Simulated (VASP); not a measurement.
# Au (Gold): molecular dynamics, part 2 of 3

Wanted: temperature and structure of Au (Gold) along a short trajectory. The start is a cell from a database of measured crystal structures.

VASP 6.6.1; PBE; plane waves and PAW (Au).

So far. Step 2 (Relax the host): The run ended after 3 ionic steps, 0.034 eV below its first step, once forces and stress met EDIFFG = -0.02. Step 3 (Relax the host again, on a new basis): The start already met the threshold, so nothing moved.

The database entry behind the starting cell differs from later determinations by our own check (0.1 to 0.3 % short, probably kX units), so it need not match the best structure at ambient conditions.

### 4. Molecular dynamics

System of this step: Au (Gold). It takes space group Fm-3m (No. 225, cubic). The conventional cell has a = 4.156 Å, b = 4.156 Å, c = 4.156 Å, α = 90.00°, β = 90.00°, γ = 90.00°. Nearest to Au lie 12 Au at 2.94 Å.

Few k-points, a looser threshold and, at fixed cell, a modest cutoff make many steps affordable, at some cost in the accuracy of forces and more in that of pressure. The electronic smearing is set to the highest ionic temperature of the stage, and to no less than 300 K.

File INCAR:

```
SYSTEM = Au
PREC = Normal
ENCUT = 220
EDIFF = 1E-04
NELM = 120
ISMEAR = -1
SIGMA = 0.2758
LREAL = Auto
ALGO = VeryFast
GGA = PE
LWAVE = .FALSE.
LCHARG = .FALSE.
KPAR = 4
IBRION = 0
NSW = 150
POTIM = 2
TEBEG = 3200
TEEND = 3200
ISYM = 0
ISIF = 2
NELMIN = 4
MAXMIX = 40
NBLOCK = 1
RANDOM_SEED = 326780 0 0
NWRITE = 1
MDALGO = 1
ANDERSEN_PROB = 0
```

File POSCAR:

```
Au
1.0
    0.0000000000      6.2345337738      6.2345337738
    6.2345337738      0.0000000000      6.2345337738
    6.2345337738      6.2345337738      0.0000000000
Au
27
Direct
    0.0000000000      0.0000000000      0.0000000000
    0.0000000000      0.0000000000      0.3333333333
    0.0000000000      0.0000000000      0.6666666667
    0.0000000000      0.3333333333      0.0000000000
    0.0000000000      0.3333333333      0.3333333333
    0.0000000000      0.3333333333      0.6666666667
    0.0000000000      0.6666666667      0.0000000000
    0.0000000000      0.6666666667      0.3333333333
    0.0000000000      0.6666666667      0.6666666667
    0.3333333333      0.0000000000      0.0000000000
    0.3333333333      0.0000000000      0.3333333333
    0.3333333333      0.0000000000      0.6666666667
    0.3333333333      0.3333333333      0.0000000000
    0.3333333333      0.3333333333      0.3333333333
    0.3333333333      0.3333333333      0.6666666667
    0.3333333333      0.6666666667      0.0000000000
    0.3333333333      0.6666666667      0.3333333333
    0.3333333333      0.6666666667      0.6666666667
    0.6666666667      0.0000000000      0.0000000000
    0.6666666667      0.0000000000      0.3333333333
    0.6666666667      0.0000000000      0.6666666667
    0.6666666667      0.3333333333      0.0000000000
    0.6666666667      0.3333333333      0.3333333333
    0.6666666667      0.3333333333      0.6666666667
    0.6666666667      0.6666666667      0.0000000000
    0.6666666667      0.6666666667      0.3333333333
    0.6666666667      0.6666666667      0.6666666667
```

File KPOINTS:

```
Automatic mesh
0
Gamma
2 2 2
0 0 0
```

The projector-augmented-wave data sets are Au (PBE family, release 64).

On the command line:

```console
mpirun -np 4 vasp_std
```

The log of the run:

```text
[banner, memory and clock lines left out]
running    4 mpi-ranks, on    1 nodes
 distrk:  each k-point on    1 cores,    4 groups
 distr:  one band on    1 cores,    1 groups

 POSCAR found type information on POSCAR Au
 POSCAR found :  1 types and      27 ions
 LDA part: xc-table for (Slater+PW92), standard interpolation
 POSCAR, INCAR and KPOINTS ok, starting setup
 FFT: planning ... GRIDC
 FFT: planning ... GRID_SOFT
 FFT: planning ... GRID
 WAVECAR not read
 prediction of wavefunctions initialized - no I/O
 entering main loop
       N       E                     dE             d eps       ncg     rms          rms(c)
RMM:   1     0.224488767578E+04    0.22449E+04   -0.72318E+04  1424   0.704E+02
RMM:   2     0.499446411241E+03   -0.17454E+04   -0.18682E+04  1424   0.228E+02
RMM:   3     0.805281508263E+02   -0.41892E+03   -0.43035E+03  1424   0.955E+01
RMM:   4    -0.381019479740E+02   -0.11863E+03   -0.95609E+02  1424   0.522E+01
RMM:   5    -0.762838877830E+02   -0.38182E+02   -0.27147E+02  1424   0.254E+01
RMM:   6    -0.890278741883E+02   -0.12744E+02   -0.89671E+01  1424   0.142E+01
RMM:   7    -0.923652796894E+02   -0.33374E+01   -0.28300E+01  1424   0.723E+00
RMM:   8    -0.934129023433E+02   -0.10476E+01   -0.86860E+00  1424   0.394E+00
RMM:   9    -0.937733822419E+02   -0.36048E+00   -0.33804E+00  2916   0.196E+00
RMM:  10    -0.938324417857E+02   -0.59060E-01   -0.55997E-01  2846   0.680E-01
RMM:  11    -0.938424684578E+02   -0.10027E-01   -0.90819E-02  2820   0.344E-01
RMM:  12    -0.938449112847E+02   -0.24428E-02   -0.24345E-02  2620   0.141E-01    0.398E+01
RMM:  13    -0.867599171668E+02    0.70850E+01   -0.18423E+01  5231   0.106E+01    0.246E+01
RMM:  14    -0.862887536081E+02    0.47116E+00   -0.20111E+00  4187   0.349E+00    0.100E+01
RMM:  15    -0.862321937158E+02    0.56560E-01   -0.10797E-01  2870   0.841E-01    0.112E+00
RMM:  16    -0.862320691736E+02    0.12454E-03   -0.38373E-03  2836   0.116E-01    0.191E-01
RMM:  17    -0.862321983380E+02   -0.12916E-03   -0.27361E-04  1808   0.434E-02    0.404E-02
RMM:  18    -0.862321937626E+02    0.45754E-05   -0.77094E-05  1620   0.188E-02
      1 T=  3200. E= -.75477744E+02 F= -.86232194E+02 E0= -.84876565E+02  EK= 0.10754E+02 SP= 0.00E+00 SK= 0.00E+00
 bond charge predicted
       N       E                     dE             d eps       ncg     rms          rms(c)
RMM:   1    -0.859667107993E+02    0.26549E+00   -0.24956E+01  2848   0.102E+01    0.927E-01
RMM:   2    -0.861836346347E+02   -0.21692E+00   -0.21943E+00  2848   0.428E+00    0.302E-01
RMM:   3    -0.862174912515E+02   -0.33857E-01   -0.34234E-01  2848   0.127E+00    0.276E-01
RMM:   4    -0.862229501242E+02   -0.54589E-02   -0.58768E-02  2848   0.639E-01    0.309E-01
RMM:   5    -0.862241164841E+02   -0.11664E-02   -0.12020E-02  2831   0.240E-01    0.350E-01
RMM:   6    -0.862229654328E+02    0.11511E-02   -0.20128E-03  2848   0.115E-01    0.191E-01
RMM:   7    -0.862226821004E+02    0.28333E-03   -0.55581E-04  2639   0.526E-02    0.139E-01
RMM:   8    -0.862226208907E+02    0.61210E-04   -0.84453E-05  1576   0.205E-02
      2 T=  3197. E= -.75478008E+02 F= -.86222621E+02 E0= -.84867154E+02  EK= 0.10745E+02 SP= 0.00E+00 SK= 0.00E+00
[... from here on, the cycles between the ionic steps are left out ...]
      3 T=  3188. E= -.75476593E+02 F= -.86191830E+02 E0= -.84836918E+02  EK= 0.10715E+02 SP= 0.00E+00 SK= 0.00E+00
      5 T=  3151. E= -.75478155E+02 F= -.86066327E+02 E0= -.84713688E+02  EK= 0.10588E+02 SP= 0.00E+00 SK= 0.00E+00
      7 T=  3087. E= -.75477653E+02 F= -.85851544E+02 E0= -.84502408E+02  EK= 0.10374E+02 SP= 0.00E+00 SK= 0.00E+00
      9 T=  2995. E= -.75476578E+02 F= -.85541562E+02 E0= -.84197217E+02  EK= 0.10065E+02 SP= 0.00E+00 SK= 0.00E+00
     11 T=  2872. E= -.75477191E+02 F= -.85130922E+02 E0= -.83792219E+02  EK= 0.96537E+01 SP= 0.00E+00 SK= 0.00E+00
     13 T=  2720. E= -.75477338E+02 F= -.84618957E+02 E0= -.83286658E+02  EK= 0.91416E+01 SP= 0.00E+00 SK= 0.00E+00
     15 T=  2539. E= -.75477129E+02 F= -.84009571E+02 E0= -.82683979E+02  EK= 0.85324E+01 SP= 0.00E+00 SK= 0.00E+00
     17 T=  2332. E= -.75476692E+02 F= -.83314929E+02 E0= -.81995639E+02  EK= 0.78382E+01 SP= 0.00E+00 SK= 0.00E+00
     19 T=  2107. E= -.75476358E+02 F= -.82556570E+02 E0= -.81243310E+02  EK= 0.70802E+01 SP= 0.00E+00 SK= 0.00E+00
     21 T=  1872. E= -.75475738E+02 F= -.81765930E+02 E0= -.80458098E+02  EK= 0.62902E+01 SP= 0.00E+00 SK= 0.00E+00
     23 T=  1639. E= -.75475141E+02 F= -.80983428E+02 E0= -.79680167E+02  EK= 0.55083E+01 SP= 0.00E+00 SK= 0.00E+00
     25 T=  1422. E= -.75474626E+02 F= -.80254297E+02 E0= -.78954692E+02  EK= 0.47797E+01 SP= 0.00E+00 SK= 0.00E+00
     27 T=  1235. E= -.75474153E+02 F= -.79624185E+02 E0= -.78327372E+02  EK= 0.41500E+01 SP= 0.00E+00 SK= 0.00E+00
     29 T=  1088. E= -.75473843E+02 F= -.79131089E+02 E0= -.77836115E+02  EK= 0.36572E+01 SP= 0.00E+00 SK= 0.00E+00
     31 T=   990. E= -.75473832E+02 F= -.78799438E+02 E0= -.77505411E+02  EK= 0.33256E+01 SP= 0.00E+00 SK= 0.00E+00
     33 T=   941. E= -.75474064E+02 F= -.78636814E+02 E0= -.77342893E+02  EK= 0.31627E+01 SP= 0.00E+00 SK= 0.00E+00
     35 T=   940. E= -.75474470E+02 F= -.78632795E+02 E0= -.77338055E+02  EK= 0.31583E+01 SP= 0.00E+00 SK= 0.00E+00
     37 T=   978. E= -.75475027E+02 F= -.78762760E+02 E0= -.77466380E+02  EK= 0.32877E+01 SP= 0.00E+00 SK= 0.00E+00
     39 T=  1047. E= -.75475532E+02 F= -.78993445E+02 E0= -.77694559E+02  EK= 0.35179E+01 SP= 0.00E+00 SK= 0.00E+00
     41 T=  1135. E= -.75475993E+02 F= -.79289228E+02 E0= -.77987035E+02  EK= 0.38132E+01 SP= 0.00E+00 SK= 0.00E+00
     43 T=  1232. E= -.75476339E+02 F= -.79616686E+02 E0= -.78310471E+02  EK= 0.41403E+01 SP= 0.00E+00 SK= 0.00E+00
     45 T=  1331. E= -.75476447E+02 F= -.79948375E+02 E0= -.78637542E+02  EK= 0.44719E+01 SP= 0.00E+00 SK= 0.00E+00
     47 T=  1425. E= -.75476554E+02 F= -.80264354E+02 E0= -.78948483E+02  EK= 0.47878E+01 SP= 0.00E+00 SK= 0.00E+00
     49 T=  1510. E= -.75476543E+02 F= -.80551841E+02 E0= -.79230723E+02  EK= 0.50753E+01 SP= 0.00E+00 SK= 0.00E+00
     51 T=  1585. E= -.75476327E+02 F= -.80803899E+02 E0= -.79477467E+02  EK= 0.53276E+01 SP= 0.00E+00 SK= 0.00E+00
     53 T=  1649. E= -.75476139E+02 F= -.81018341E+02 E0= -.79686735E+02  EK= 0.55422E+01 SP= 0.00E+00 SK= 0.00E+00
     55 T=  1702. E= -.75475989E+02 F= -.81194785E+02 E0= -.79858390E+02  EK= 0.57188E+01 SP= 0.00E+00 SK= 0.00E+00
     57 T=  1743. E= -.75475849E+02 F= -.81334215E+02 E0= -.79993492E+02  EK= 0.58584E+01 SP= 0.00E+00 SK= 0.00E+00
     59 T=  1774. E= -.75475767E+02 F= -.81436587E+02 E0= -.80092144E+02  EK= 0.59608E+01 SP= 0.00E+00 SK= 0.00E+00
     61 T=  1793. E= -.75475788E+02 F= -.81500063E+02 E0= -.80152580E+02  EK= 0.60243E+01 SP= 0.00E+00 SK= 0.00E+00
     63 T=  1799. E= -.75475772E+02 F= -.81521196E+02 E0= -.80171407E+02  EK= 0.60454E+01 SP= 0.00E+00 SK= 0.00E+00
     65 T=  1791. E= -.75475754E+02 F= -.81496270E+02 E0= -.80144941E+02  EK= 0.60205E+01 SP= 0.00E+00 SK= 0.00E+00
     67 T=  1769. E= -.75475770E+02 F= -.81421362E+02 E0= -.80069272E+02  EK= 0.59456E+01 SP= 0.00E+00 SK= 0.00E+00
     69 T=  1731. E= -.75475777E+02 F= -.81293893E+02 E0= -.79941768E+02  EK= 0.58181E+01 SP= 0.00E+00 SK= 0.00E+00
     71 T=  1678. E= -.75475693E+02 F= -.81114409E+02 E0= -.79762918E+02  EK= 0.56387E+01 SP= 0.00E+00 SK= 0.00E+00
     73 T=  1610. E= -.75475608E+02 F= -.80887359E+02 E0= -.79537060E+02  EK= 0.54118E+01 SP= 0.00E+00 SK= 0.00E+00
     75 T=  1531. E= -.75475358E+02 F= -.80621601E+02 E0= -.79272940E+02  EK= 0.51462E+01 SP= 0.00E+00 SK= 0.00E+00
     77 T=  1445. E= -.75475115E+02 F= -.80332505E+02 E0= -.78985769E+02  EK= 0.48574E+01 SP= 0.00E+00 SK= 0.00E+00
     79 T=  1358. E= -.75474676E+02 F= -.80039142E+02 E0= -.78694440E+02  EK= 0.45645E+01 SP= 0.00E+00 SK= 0.00E+00
     81 T=  1276. E= -.75474319E+02 F= -.79764155E+02 E0= -.78421446E+02  EK= 0.42898E+01 SP= 0.00E+00 SK= 0.00E+00
     83 T=  1207. E= -.75473957E+02 F= -.79529915E+02 E0= -.78189037E+02  EK= 0.40560E+01 SP= 0.00E+00 SK= 0.00E+00
     85 T=  1155. E= -.75473698E+02 F= -.79355923E+02 E0= -.78016650E+02  EK= 0.38822E+01 SP= 0.00E+00 SK= 0.00E+00
     87 T=  1126. E= -.75473520E+02 F= -.79256714E+02 E0= -.77918713E+02  EK= 0.37832E+01 SP= 0.00E+00 SK= 0.00E+00
     89 T=  1121. E= -.75473462E+02 F= -.79239488E+02 E0= -.77902389E+02  EK= 0.37660E+01 SP= 0.00E+00 SK= 0.00E+00
     91 T=  1140. E= -.75473512E+02 F= -.79304172E+02 E0= -.77967582E+02  EK= 0.38307E+01 SP= 0.00E+00 SK= 0.00E+00
     93 T=  1181. E= -.75473584E+02 F= -.79444315E+02 E0= -.78107827E+02  EK= 0.39707E+01 SP= 0.00E+00 SK= 0.00E+00
     95 T=  1242. E= -.75473732E+02 F= -.79648892E+02 E0= -.78312104E+02  EK= 0.41752E+01 SP= 0.00E+00 SK= 0.00E+00
     97 T=  1318. E= -.75473788E+02 F= -.79904225E+02 E0= -.78566748E+02  EK= 0.44304E+01 SP= 0.00E+00 SK= 0.00E+00
     99 T=  1405. E= -.75473815E+02 F= -.80196569E+02 E0= -.78858043E+02  EK= 0.47228E+01 SP= 0.00E+00 SK= 0.00E+00
    101 T=  1499. E= -.75473849E+02 F= -.80512186E+02 E0= -.79172312E+02  EK= 0.50383E+01 SP= 0.00E+00 SK= 0.00E+00
    103 T=  1596. E= -.75473843E+02 F= -.80837397E+02 E0= -.79495940E+02  EK= 0.53636E+01 SP= 0.00E+00 SK= 0.00E+00
    105 T=  1692. E= -.75473762E+02 F= -.81159533E+02 E0= -.79816344E+02  EK= 0.56858E+01 SP= 0.00E+00 SK= 0.00E+00
    107 T=  1783. E= -.75473593E+02 F= -.81466908E+02 E0= -.80121903E+02  EK= 0.59933E+01 SP= 0.00E+00 SK= 0.00E+00
    109 T=  1867. E= -.75473530E+02 F= -.81748508E+02 E0= -.80401702E+02  EK= 0.62750E+01 SP= 0.00E+00 SK= 0.00E+00
    111 T=  1941. E= -.75473537E+02 F= -.81995727E+02 E0= -.80647291E+02  EK= 0.65222E+01 SP= 0.00E+00 SK= 0.00E+00
    113 T=  2002. E= -.75473391E+02 F= -.82201442E+02 E0= -.80851538E+02  EK= 0.67281E+01 SP= 0.00E+00 SK= 0.00E+00
    115 T=  2049. E= -.75473292E+02 F= -.82360853E+02 E0= -.81009732E+02  EK= 0.68876E+01 SP= 0.00E+00 SK= 0.00E+00
    117 T=  2082. E= -.75473058E+02 F= -.82470221E+02 E0= -.81118214E+02  EK= 0.69972E+01 SP= 0.00E+00 SK= 0.00E+00
    119 T=  2099. E= -.75472866E+02 F= -.82528715E+02 E0= -.81176227E+02  EK= 0.70558E+01 SP= 0.00E+00 SK= 0.00E+00
    121 T=  2102. E= -.75472622E+02 F= -.82536446E+02 E0= -.81183898E+02  EK= 0.70638E+01 SP= 0.00E+00 SK= 0.00E+00
    123 T=  2090. E= -.75472335E+02 F= -.82494787E+02 E0= -.81142620E+02  EK= 0.70225E+01 SP= 0.00E+00 SK= 0.00E+00
    125 T=  2063. E= -.75472092E+02 F= -.82406776E+02 E0= -.81055518E+02  EK= 0.69347E+01 SP= 0.00E+00 SK= 0.00E+00
    127 T=  2025. E= -.75471993E+02 F= -.82276799E+02 E0= -.80926967E+02  EK= 0.68048E+01 SP= 0.00E+00 SK= 0.00E+00
    129 T=  1975. E= -.75471840E+02 F= -.82109988E+02 E0= -.80762068E+02  EK= 0.66381E+01 SP= 0.00E+00 SK= 0.00E+00
    131 T=  1917. E= -.75471600E+02 F= -.81913386E+02 E0= -.80567827E+02  EK= 0.64418E+01 SP= 0.00E+00 SK= 0.00E+00
    133 T=  1852. E= -.75471329E+02 F= -.81695314E+02 E0= -.80352488E+02  EK= 0.62240E+01 SP= 0.00E+00 SK= 0.00E+00
    135 T=  1784. E= -.75471091E+02 F= -.81465638E+02 E0= -.80125827E+02  EK= 0.59945E+01 SP= 0.00E+00 SK= 0.00E+00
    137 T=  1715. E= -.75470851E+02 F= -.81234300E+02 E0= -.79897661E+02  EK= 0.57634E+01 SP= 0.00E+00 SK= 0.00E+00
    139 T=  1649. E= -.75470626E+02 F= -.81011319E+02 E0= -.79677917E+02  EK= 0.55407E+01 SP= 0.00E+00 SK= 0.00E+00
    141 T=  1588. E= -.75470502E+02 F= -.80806744E+02 E0= -.79476532E+02  EK= 0.53362E+01 SP= 0.00E+00 SK= 0.00E+00
    143 T=  1535. E= -.75470403E+02 F= -.80628919E+02 E0= -.79301702E+02  EK= 0.51585E+01 SP= 0.00E+00 SK= 0.00E+00
    145 T=  1492. E= -.75470376E+02 F= -.80483848E+02 E0= -.79159383E+02  EK= 0.50135E+01 SP= 0.00E+00 SK= 0.00E+00
    147 T=  1460. E= -.75470372E+02 F= -.80375556E+02 E0= -.79053472E+02  EK= 0.49052E+01 SP= 0.00E+00 SK= 0.00E+00
    149 T=  1439. E= -.75470341E+02 F= -.80305918E+02 E0= -.78985764E+02  EK= 0.48356E+01 SP= 0.00E+00 SK= 0.00E+00
Information: wavefunction orthogonal band  167  0.8733
Information: wavefunction orthogonal band  175  0.8979
 bond charge predicted
 prediction of wavefunctions
       N       E                     dE             d eps       ncg     rms          rms(c)
RMM:   1    -0.802851426502E+02    0.20771E-01   -0.16386E-02  2846   0.140E-01    0.102E-02
RMM:   2    -0.802852489612E+02   -0.10631E-03   -0.11280E-03  2329   0.514E-02    0.579E-03
RMM:   3    -0.802852836934E+02   -0.34732E-04   -0.34283E-04  1826   0.198E-02    0.375E-03
RMM:   4    -0.802852880314E+02   -0.43380E-05   -0.43884E-05  1037   0.904E-03
    150 T=  1433. E= -.75470266E+02 F= -.80285288E+02 E0= -.78965915E+02  EK= 0.48150E+01 SP= 0.00E+00 SK= 0.00E+00
Information: wavefunction orthogonal band  175  0.8360
Information: wavefunction orthogonal band  178  0.8758
 bond charge predicted
 prediction of wavefunctions
 wavefunctions rotated
```

Run time: 12 min. Hardware: 4 MPI ranks of Intel Xeon 6975P-C (Granite Rapids), shared host; peak memory 1.9 GiB; 49 min of CPU time.

(Part 2 of 3 ends here.)

[Lines on the potential files, build, host, timing and source positions are cut from VASP's logs without a mark.]

[Logs are printed without paths, hosts, clocks, repeated set-up lines and the standing remarks that a program may print on its own settings, such as how far it seeks lower states.]

[Hosts, paths, dates, database ids (printed as entryN), source tags and the programs' standing remarks are cut or masked in the printed files.]

[Runs that stopped without an error message from VASP are left out.]
